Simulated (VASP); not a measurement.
Input of a VASP 6.6.1 run:

The input INCAR:

```
SYSTEM = ScCl3
ALGO = Normal
EDIFF = 1E-7
ENCUT = 520
GGA = PS
ISIF = 2
ISMEAR = 0
LASPH = .TRUE.
LCHARG = .TRUE.
LELF = .TRUE.
LREAL = .FALSE.
LVHAR = .TRUE.
LWAVE = .FALSE.
NBANDS = 42
NELM = 100
PREC = Accurate
SIGMA = 0.1
```

KPOINTS

```
k-points
0
G
  3 3 3
  0 0 0
```

POSCAR

```
ScCl3
1.0
    3.1919986625      1.8429012870      5.9266700000
   -3.1919986625      1.8429012870      5.9266700000
    0.0000000000     -3.6858025741      5.9266700000
Sc Cl
2 6
Direct
    0.3333000000      0.3333000000      0.3333000000
    0.6667000000      0.6667000000      0.6667000000
    0.0820000000      0.4153000000      0.7487000000
    0.7487000000      0.0820000000      0.4153000000
    0.4153000000      0.7487000000      0.0820000000
    0.9180000000      0.5847000000      0.2513000000
    0.2513000000      0.9180000000      0.5847000000
    0.5847000000      0.2513000000      0.9180000000
```

Potentials or basis: VASP PAW PBE potentials, release 64 (Sc_sv, Cl).

Launch:

```sh
$ cat potpaw_PBE.64/Sc_sv/POTCAR potpaw_PBE.64/Cl/POTCAR > POTCAR
$ mpirun -np 1 vasp_std > vasp.out
```

(1) Estimate the band gap on the k mesh.

(2) What does it give for the pressure?

## Answers

(1) 3.16 eV, indirect (least direct gap 3.31 eV).

(2) -4.9 GPa.

Caveat: the PAW data sets were made with another functional, which shifts forces and pressure a little; an odd mesh through Γ misses points on the zone boundary, where band edges often lie.

The PBEsol single point behind this (8 atoms in its input) took 2 min (wall time) on one MPI rank of Intel Xeon Platinum 8488C (Sapphire Rapids). The host was shared with other jobs, which can slow a run.
